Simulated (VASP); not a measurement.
# A VASP 6.6.1 single-point calculation on CaC₂

INCAR

```
NBANDS = 16
ISIF = 2
LREAL = .FALSE.
ISMEAR = -1
LASPH = .TRUE.
ENCUT = 520
GGA = PE
SIGMA = 0.02
PREC = Accurate
NELM = 120
IBRION = -1
EDIFF = 1E-7
LWAVE = .FALSE.
NSW = 0
LCHARG = .FALSE.
```

KPOINTS

```
KPOINTS created by Atomic Simulation Environment
0
Gamma
10 10 10
0 0 0
```

POSCAR

```
Ca C
 1.0000000000000000
    -1.9332544022000000    1.9332544022000000    3.1034102233000000
     1.9332544022000000   -1.9332544022000000    3.1034102233000000
     1.9332544022000000    1.9332544022000000   -3.1034102233000000
 Ca  C
   1   2
Cartesian
 -0.0000000000000000 -0.0000000000000000 -0.0000000000000000
  0.0000000000000000 -0.0000000000000000  3.7271585504904778
 -0.0000000000000000  0.0000000000000000  2.4796618961095218
```

The recommended PBE PAW datasets give the neutral cell 18 valence electrons.

Command

```
mpirun -np 1 vasp_std
```

Question: Predict the outcome of this run.

Answer: It converged. Results: gap between bands v and c on the k mesh 1.31 eV; least direct gap on the k mesh 2.40 eV; pressure 4.8 GPa; largest force 0.78 eV/Å. Band v is the last that the valence electrons fill when counted band by band, and c is the next.

OSZICAR

```
N       E                     dE             d eps       ncg     rms          rms(c)
DAV:   1     0.119087142916E+03    0.11909E+03   -0.89243E+03  3264   0.107E+03
DAV:   2    -0.171456889541E+02   -0.13623E+03   -0.13068E+03  4224   0.272E+02
DAV:   3    -0.227496637039E+02   -0.56040E+01   -0.55823E+01  4240   0.545E+01
DAV:   4    -0.229980282333E+02   -0.24836E+00   -0.24826E+00  5328   0.955E+00
DAV:   5    -0.229997824714E+02   -0.17542E-02   -0.17542E-02  4040   0.874E-01    0.909E+00
DAV:   6    -0.204866597584E+02    0.25131E+01   -0.50649E+00  3632   0.120E+01    0.436E+00
DAV:   7    -0.202813427710E+02    0.20532E+00   -0.15459E+00  4640   0.631E+00    0.182E+00
DAV:   8    -0.202923365402E+02   -0.10994E-01   -0.24219E-01  4184   0.315E+00    0.496E-01
DAV:   9    -0.202829700273E+02    0.93665E-02   -0.36216E-02  4088   0.116E+00    0.145E-01
DAV:  10    -0.202836636727E+02   -0.69365E-03   -0.54713E-03  5032   0.444E-01    0.793E-02
DAV:  11    -0.202838399609E+02   -0.17629E-03   -0.28787E-04  4576   0.111E-01    0.566E-02
DAV:  12    -0.202837692008E+02    0.70760E-04   -0.31208E-04  4128   0.124E-01    0.762E-03
DAV:  13    -0.202837716049E+02   -0.24040E-05   -0.28496E-05  4344   0.350E-02    0.600E-03
DAV:  14    -0.202837711196E+02    0.48526E-06   -0.96758E-07  4504   0.773E-03    0.319E-03
DAV:  15    -0.202837705571E+02    0.56247E-06   -0.72826E-07  3856   0.515E-03    0.409E-04
DAV:  16    -0.202837706457E+02   -0.88565E-07   -0.35855E-08  1752   0.153E-03
   1 F= -.20283771E+02 E0= -.20283771E+02  d E =-.558938E-12
```

Standard output (part)

```
POSCAR found type information on POSCAR CaC
 POSCAR found :  2 types and       3 ions
 LDA part: xc-table for (Slater+PW92), standard interpolation
 POSCAR, INCAR and KPOINTS ok, starting setup
 WAVECAR not read
 entering main loop
```

On sound settings PBE gives a gap of 1.31 eV on its mesh and a pressure of 4.8 GPa for the intended cell.

Time and hardware: the VASP run behind this (3 atoms in its input) needed 68 s on one MPI rank of Intel Xeon Platinum 8488C. The host was shared, so the time is rough.
